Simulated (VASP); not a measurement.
# Cu3Pd in VASP: notebook, part 2 of 2

VASP 6.6.1. Earlier steps stand in the parts before.

### Step 3. Single point, PBEsol (volume scaled by 0.94)

Input file INCAR:

```
SYSTEM = Cu3Pd
PREC     = Accurate       ! precision mode
ENCUT    = 520            ! plane-wave cutoff, eV
EDIFF    = 1E-7           ! SCF threshold, eV
ISMEAR   = -1             ! smearing method
SIGMA    = 0.05           ! smearing width, eV
LREAL    = .False.        ! projectors in reciprocal space
LASPH    = .True.         ! aspherical terms in the spheres
NELM     = 80             ! most SCF steps
ALGO     = Normal         ! electronic algorithm
ISIF     = 2              ! what is computed and relaxed
LWAVE    = .False.        ! write WAVECAR
LCHARG   = .True.         ! write CHGCAR
GGA      = PS             ! functional
LELF     = .True.         ! ELF
LVHAR    = .True.       
NBANDS   = 30             ! bands
```

Input file KPOINTS:

```
regular mesh
0
Gamma
  9 9 9
  0 0 0
```

Input file POSCAR:

```
Cu3Pd
1.0
    3.6460194966      0.0000000000      0.0000000000
    0.0000000000      3.6460194966      0.0000000000
    0.0000000000      0.0000000000      3.6460194966
Cu Pd
3 1
Direct
    0.0000000000      0.5000000000      0.5000000000
    0.5000000000      0.0000000000      0.5000000000
    0.5000000000      0.5000000000      0.0000000000
    0.0000000000      0.0000000000      0.0000000000
```

Potentials or basis: VASP PAW PBE potentials, release 64 (Cu, Pd).

Command:

```
> cat potpaw_PBE.64/Cu/POTCAR potpaw_PBE.64/Pd/POTCAR > POTCAR
> mpirun -np 1 vasp_std > vasp.out
```

OUTCAR:

```text
SYSTEM = Cu3Pd
   PREC = Accurate
   ENCUT = 520
   EDIFF = 1E-7
   ISMEAR = -1
   LREAL = .False.
   LASPH = .True.
   NELM = 80
   ISIF = 2
   GGA = PS

 ion  position               nearest neighbor table
   1  0.000  0.500  0.500-   2 2.58   3 2.58   4 2.58   3 2.58   4 2.58   2 2.58   4 2.58   4 2.58
                             2 2.58   3 2.58   3 2.58   2 2.58
   2  0.500  0.000  0.500-   1 2.58   3 2.58   4 2.58   3 2.58   4 2.58   1 2.58   3 2.58   3 2.58
                             1 2.58   4 2.58   4 2.58   1 2.58
   3  0.500  0.500  0.000-   1 2.58   2 2.58   4 2.58   1 2.58   2 2.58   2 2.58   4 2.58   2 2.58
                             1 2.58   4 2.58   1 2.58   4 2.58
   4  0.000  0.000  0.000-   1 2.58   2 2.58   3 2.58   1 2.58   2 2.58   1 2.58   3 2.58   1 2.58
                             2 2.58   3 2.58   2 2.58   3 2.58

  LATTYP: Found a simple cubic cell.
 ALAT       =     3.6460194966

  Lattice vectors:

 A1 = (   3.6460194966,   0.0000000000,   0.0000000000)
 A2 = (   0.0000000000,   3.6460194966,   0.0000000000)
 A3 = (   0.0000000000,   0.0000000000,   3.6460194966)

Analysis of symmetry for initial positions (statically):
=====================================================================
 Subroutine PRICEL returns:
 Original cell was already a primitive cell.

 Routine SETGRP: Setting up the symmetry group for a
 simple cubic supercell.

 Subroutine GETGRP returns: Found 48 space group operations
 (whereof 48 operations were pure point group operations)
 out of a pool of 48 trial point group operations.

The static configuration has the point symmetry O_h .

Analysis of symmetry for dynamics (positions and initial velocities):
=====================================================================
 Subroutine PRICEL returns:
 Original cell was already a primitive cell.

 Routine SETGRP: Setting up the symmetry group for a
 simple cubic supercell.

 Subroutine GETGRP returns: Found 48 space group operations
 (whereof 48 operations were pure point group operations)
 out of a pool of 48 trial point group operations.

The dynamic configuration has the point symmetry O_h .

 Subroutine INISYM returns: Found 48 space group operations
 (whereof 48 operations are pure point group operations),
 and found     1 'primitive' translations

----------------------------------------------------------------------------------------

                                     Primitive cell

  volume of cell :      48.4682

  direct lattice vectors                    reciprocal lattice vectors
     3.646019497  0.000000000  0.000000000     0.274271709  0.000000000  0.000000000
     0.000000000  3.646019497  0.000000000     0.000000000  0.274271709  0.000000000
     0.000000000  0.000000000  3.646019497     0.000000000  0.000000000  0.274271709

  length of vectors
     3.646019497  3.646019497  3.646019497     0.274271709  0.274271709  0.274271709

  position of ions in fractional coordinates (direct lattice)
     0.000000000  0.500000000  0.500000000
     0.500000000  0.000000000  0.500000000
     0.500000000  0.500000000  0.000000000
     0.000000000  0.000000000  0.000000000

  ion indices of the primitive-cell ions
[... 28 lines left out ...]
 ===========================================

 Found     35 irreducible k-points:

 Following reciprocal coordinates:
            Coordinates               Weight
  0.000000  0.000000  0.000000      1.000000
  0.111111  0.000000  0.000000      6.000000
  0.222222  0.000000  0.000000      6.000000
  0.333333  0.000000  0.000000      6.000000
  0.444444  0.000000  0.000000      6.000000
  0.111111  0.111111  0.000000     12.000000
[... 16 lines left out ...]
  0.333333  0.333333  0.111111     24.000000
  0.444444  0.333333  0.111111     48.000000
 [... further k-points ...]
   k-points           NKPTS =     35   k-points in BZ     NKDIM =     35   number of bands    NBANDS=     30
   number of dos      NEDOS =    301   number of ions     NIONS =      4
   total plane-waves  NPLWV =  21952
   dimension x,y,z NGX =    28 NGY =   28 NGZ =   28
   dimension x,y,z NGXF=    56 NGYF=   56 NGZF=   56
   ions per type =               3   1
   NGX,Y,Z   is equivalent  to a cutoff of  12.77, 12.77, 12.77 a.u.
   NGXF,Y,Z  is equivalent  to a cutoff of  25.53, 25.53, 25.53 a.u.
 SYSTEM =  Cu3Pd
   PREC   = accura    normal or accurate (medium, high low for compatibility)
   ISTART =      0    job   : 0-new  1-cont  2-samecut
   ICHARG =      2    charge: 1-file 2-atom 10-const
   ISPIN  =      1    spin polarized calculation?
   LNONCOLLINEAR =      F non collinear calculations
   LSORBIT =      F    spin-orbit coupling
   LASPH  =      T    aspherical Exc in radial PAW
   ENCUT  =  520.0 eV  38.22 Ry    6.18 a.u.   6.78  6.78  6.78*2*pi/ulx,y,z
   NELM   =     80;   NELMIN=  2; NELMDL= -5     # of ELM steps
   EDIFF  = 0.1E-06   stopping-criterion for ELM
   LREAL  =      F    real-space projection
   EDIFFG = 0.1E-05   stopping-criterion for IOM
   NSW    =      0    number of steps for IOM
   IBRION =     -1    ionic relax: 0-MD 1-quasi-New 2-CG
   NFREE  =      0    steps in history (QN), initial steepest desc. (CG)
   ISIF   =      2    stress and relaxation
   ISYM   =      2    0-nonsym 1-usesym 2-fastsym
   POTIM  = 0.5000    time-step for ionic-motion
   TEBEG  =    0.0;   TEEND  =   0.0 temperature during run
   PSTRESS=    0.0 pullay stress
   NELECT =      43.0000    total number of electrons
   NUPDOWN=      -1.0000    fix difference up-down
   EMIN   =  10.00;   EMAX   =-10.00  energy-range for DOS
   EFERMI =   0.00;   METHOD = LEGACY
   ISMEAR =    -1;   SIGMA  =   0.05  broadening in eV -4-tet -1-fermi 0-gaus
   EFERMI_NEDOS =   21; number of points for ismear=-14 and -15
   IALGO  =     38    algorithm
   IMIX   =      4    mixing-type and parameters
     AMIX     =   0.40;   BMIX     =  1.00
     AMIX_MAG =   1.60;   BMIX_MAG =  1.00
  volume/ion in A,a.u.               =      12.12        81.77
  Fermi-wavevector in a.u.,A,eV,Ry     =   1.573060  2.972653 33.667865  2.474518
  Thomas-Fermi vector in A             =   2.674401
   LORBIT       =      0    0 simple, 1 ext, 2 COOP (PROOUT), +10 PAW based schemes
   GGA     = PS    functional components
   LHFCALC =     F    Hartree Fock is set to
   AEXX    =    0.0000 exact exchange contribution
   IVDW    =     0    specifies the selected vdW correction
   LEPSILON=     F    determine dielectric tensor
   LRPA    =     F    only Hartree local field effects (RPA)
 non-spin polarized calculation
  energy-cutoff  :      520.00
  volume of cell :       48.47
 maximum number of plane-waves:      1331
 NGX is ok and might be reduce to    28
   NGX = 13   NGY = 13   NGZ = 13

 number of electron      43.0000029 magnetization

 Free energy of the ion-electron system (eV)
  ---------------------------------------------------
  ext. energy  EPLUGINS =         0.00000000
  ---------------------------------------------------
  free energy    TOTEN  =       -19.27892934 eV

  energy without entropy =      -19.26700874  energy(sigma->0) =      -19.27296904

 E-fermi :   8.4034     XC(G=0): -13.2394

 val. band max:        8.3540370932   @ k =   0.4444   0.4444   0.4444
 cond. band min:       8.4057201322   @ k =   0.4444   0.3333   0.3333
 fundamental gap:      0.0516830390
 Fermi energy:         8.4034304546

 k-point     1 :       0.0000    0.0000    0.0000
  band No.  band energies     occupation
      1      -0.5183      2.00000
      2       3.0119      2.00000
      3       3.0119      2.00000
      4       3.7894      2.00000
      5       3.7894      2.00000
      6       3.7894      2.00000
[... 781 lines left out ...]
     29      20.7348      0.00000
     30      21.4957      0.00000

 [... further k-points ...]

------------------------ aborting loop because EDIFF is reached ----------------------------------------

  FORCE on cell =-STRESS in cart. coord.  units (eV):
  Direction    XX          YY          ZZ          XY          YZ          ZX
  --------------------------------------------------------------------------------------
  -------------------------------------------------------------------------------------
  Total        0.5496672      0.5496672      0.5496672     -0.0000000      0.0000000      0.0000000
  in kB       18.1699369     18.1699369     18.1699369     -0.0000000      0.0000000      0.0000000
  external PRESSURE =      18.1699369 kB  Pullay stress =       0.0000000 kB

 VOLUME and BASIS-vectors are now :
 -----------------------------------------------------------------------------
  energy-cutoff  :      520.00
  volume of cell :       48.47
      direct lattice vectors                 reciprocal lattice vectors
     3.646019497  0.000000000  0.000000000     0.274271709  0.000000000  0.000000000
     0.000000000  3.646019497  0.000000000     0.000000000  0.274271709  0.000000000
     0.000000000  0.000000000  3.646019497     0.000000000  0.000000000  0.274271709

 POSITION                                       TOTAL-FORCE (eV/Angst)
 -----------------------------------------------------------------------------------
      0.00000      1.82301      1.82301         0.000000      0.000000      0.000000
      1.82301      0.00000      1.82301         0.000000      0.000000      0.000000
      1.82301      1.82301      0.00000         0.000000      0.000000      0.000000
      0.00000      0.00000      0.00000         0.000000      0.000000      0.000000
 -----------------------------------------------------------------------------------
    total drift:                                0.000000      0.000000      0.000000

  FREE ENERGIE OF THE ION-ELECTRON SYSTEM (eV)
  ---------------------------------------------------
  free  energy   TOTEN  =       -19.2789293408 eV

  energy  without entropy=      -19.2670087426  energy(sigma->0) =      -19.27296904
```

Wall time 2.4 min (1 thread of AMD EPYC 7R13, shared host); peak memory 0.15 GiB.

What came out:

```
Free energy : -19.2789 eV
Pressure    : 1.8 GPa
```

Caveat: the PAW data sets were made with another functional, which shifts forces and pressure a little.

### Step 4. Single point, PBEsol (volume scaled by 0.98)

Input file INCAR:

```
ALGO = Normal
EDIFF = 1E-6
ENCUT = 520
GGA = PS
ISIF = 2
ISMEAR = -1
LASPH = True
LCHARG = False
LREAL = False
LWAVE = False
NBANDS = 30
NELM = 80
PREC = Accurate
SIGMA = 0.05
```

Input file KPOINTS:

```
k-points
0
Gamma
  9 9 9
```

Input file POSCAR:

```
Cu3Pd
1.0
    3.6970193816      0.0000000000      0.0000000000
    0.0000000000      3.6970193816      0.0000000000
    0.0000000000      0.0000000000      3.6970193816
Cu Pd
3 1
Direct
    0.0000000000      0.5000000000      0.5000000000
    0.5000000000      0.0000000000      0.5000000000
    0.5000000000      0.5000000000      0.0000000000
    0.0000000000      0.0000000000      0.0000000000
```

Command:

```
> cat potpaw_PBE.64/Cu/POTCAR potpaw_PBE.64/Pd/POTCAR > POTCAR
> mpirun -np 1 vasp_std > vasp.out
```

Run time: 2.2 min. Hardware: 1 thread of AMD EPYC 7R13, shared host; peak memory 0.15 GiB.

The run converged. Its results:

| Item | Value |
| --- | --- |
| Free energy | -19.2568 eV |
| Pressure | -5.1 GPa |

Levels at points of the mesh, in eV from the Fermi level:
| k point | band 19 | band 20 | band 21 | band 22 | band 23 | band 24 |
| --- | --- | --- | --- | --- | --- | --- |
| (0.00, 0.00, 0.00) | -0.42 | -0.42 | -0.42 | 2.06 | 2.06 | 2.06 |

Caveat: the PAW data sets were made with another functional, which shifts forces and pressure a little.

### Step 5. Single point, PBEsol (volume scaled by 1.01)

Input file INCAR:

```
ALGO = Normal
EDIFF = 1E-6
ENCUT = 520
GGA = PS
ISIF = 2
ISMEAR = -1
LASPH = True
LCHARG = True
LELF = True
LREAL = False
LVHAR = True
LWAVE = False
NBANDS = 30
NELM = 60
PREC = Accurate
SIGMA = 0.05
```

KPOINTS is that of step 4.

Input file POSCAR:

```
Cu3Pd
1.0
    3.7343655393      0.0000000000      0.0000000000
    0.0000000000      3.7343655393      0.0000000000
    0.0000000000      0.0000000000      3.7343655393
Cu Pd
3 1
Direct
    0.0000000000      0.5000000000      0.5000000000
    0.5000000000      0.0000000000      0.5000000000
    0.5000000000      0.5000000000      0.0000000000
    0.0000000000      0.0000000000      0.0000000000
```

Command:

```
> cat potpaw_PBE.64/Cu/POTCAR potpaw_PBE.64/Pd/POTCAR > POTCAR
> mpirun -np 1 vasp_std > vasp.out
```

It took 1.9 min on 1 thread of AMD EPYC 7R13, shared host; peak memory 0.16 GiB.

The run converged. Its results:

| Property | Result |
| --- | --- |
| Free energy | -19.1877 eV |
| Pressure | -9.3 GPa |

Levels at points of the mesh, in eV from the Fermi level:
| k point | band 17 | band 18 | band 19 | band 20 | band 21 | band 22 | band 23 | band 24 | band 25 | band 26 |
| --- | --- | --- | --- | --- | --- | --- | --- | --- | --- | --- |
| (0.00, 0.00, 0.00) | -0.83 | -0.83 | -0.43 | -0.43 | -0.43 | 2.08 | 2.08 | 2.08 | 7.99 | 7.99 |

Caveat: the PAW data sets were made with another functional, which shifts forces and pressure a little.

### Step 6. Single point, PBEsol (volume scaled by 1.04)

Input file INCAR:

```
SYSTEM = Cu3Pd
PREC = Accurate
ENCUT = 520
EDIFF = 1E-7
ISMEAR = -1
SIGMA = 0.05
LREAL = .False.
LASPH = .True.
NELM = 80
ALGO = Normal
ISIF = 2
LWAVE = .False.
LCHARG = .True.
GGA = PS
LELF = .True.
LVHAR = .True.
NBANDS = 30
```

Input file KPOINTS:

```
Automatic mesh
0
Gamma
  9 9 9
  0 0 0
```

Input file POSCAR:

```
Cu3Pd
1.0
    3.7709793010      0.0000000000      0.0000000000
    0.0000000000      3.7709793010      0.0000000000
    0.0000000000      0.0000000000      3.7709793010
Cu Pd
3 1
Direct
    0.0000000000      0.5000000000      0.5000000000
    0.5000000000      0.0000000000      0.5000000000
    0.5000000000      0.5000000000      0.0000000000
    0.0000000000      0.0000000000      0.0000000000
```

Potentials or basis: VASP PAW PBE potentials, release 64 (Cu, Pd).

Command:

```
> cat potpaw_PBE.64/Cu/POTCAR potpaw_PBE.64/Pd/POTCAR > POTCAR
> mpirun -np 1 vasp_std > vasp.out
```

It took 2.1 min on 1 thread of AMD EPYC 7R13, shared host; peak memory 0.16 GiB.

The run converged. Its results:

```
Free energy : -19.0826 eV
Pressure    : -12.6 GPa
```

Levels at points of the mesh, in eV from the Fermi level:
| k point | band 18 | band 19 | band 20 | band 21 | band 22 | band 23 | band 24 | band 25 |
| --- | --- | --- | --- | --- | --- | --- | --- | --- |
| (0.00, 0.00, 0.00) | -0.82 | -0.43 | -0.43 | -0.43 | 2.09 | 2.09 | 2.09 | 7.74 |

Caveat: the PAW data sets were made with another functional, which shifts forces and pressure a little.

### Step 7. Summary

```tsv
cell	gap on the mesh (eV)	pressure (GPa)
a = 3.722 Å, angles 88.8°, 4 atoms	none	-7.8
a = 3.646 Å, 4 atoms	none	1.8
a = 3.697 Å, 4 atoms	none	-5.1
a = 3.734 Å, 4 atoms	none	-9.3
a = 3.771 Å, 4 atoms	none	-12.6
```

Alike in all rows: task single point; level PBEsol; potentials or basis VASP PAW PBE potentials, release 64 (Cu, Pd); no spin polarisation; k mesh 9 × 9 × 9; cutoff (eV) 520; smearing fermi-dirac 0.05 eV.

Caveats: the PAW data sets were made with another functional, which shifts forces and pressure a little.

Total energies depend on the potentials used, so only differences within one code and one set of settings carry meaning.
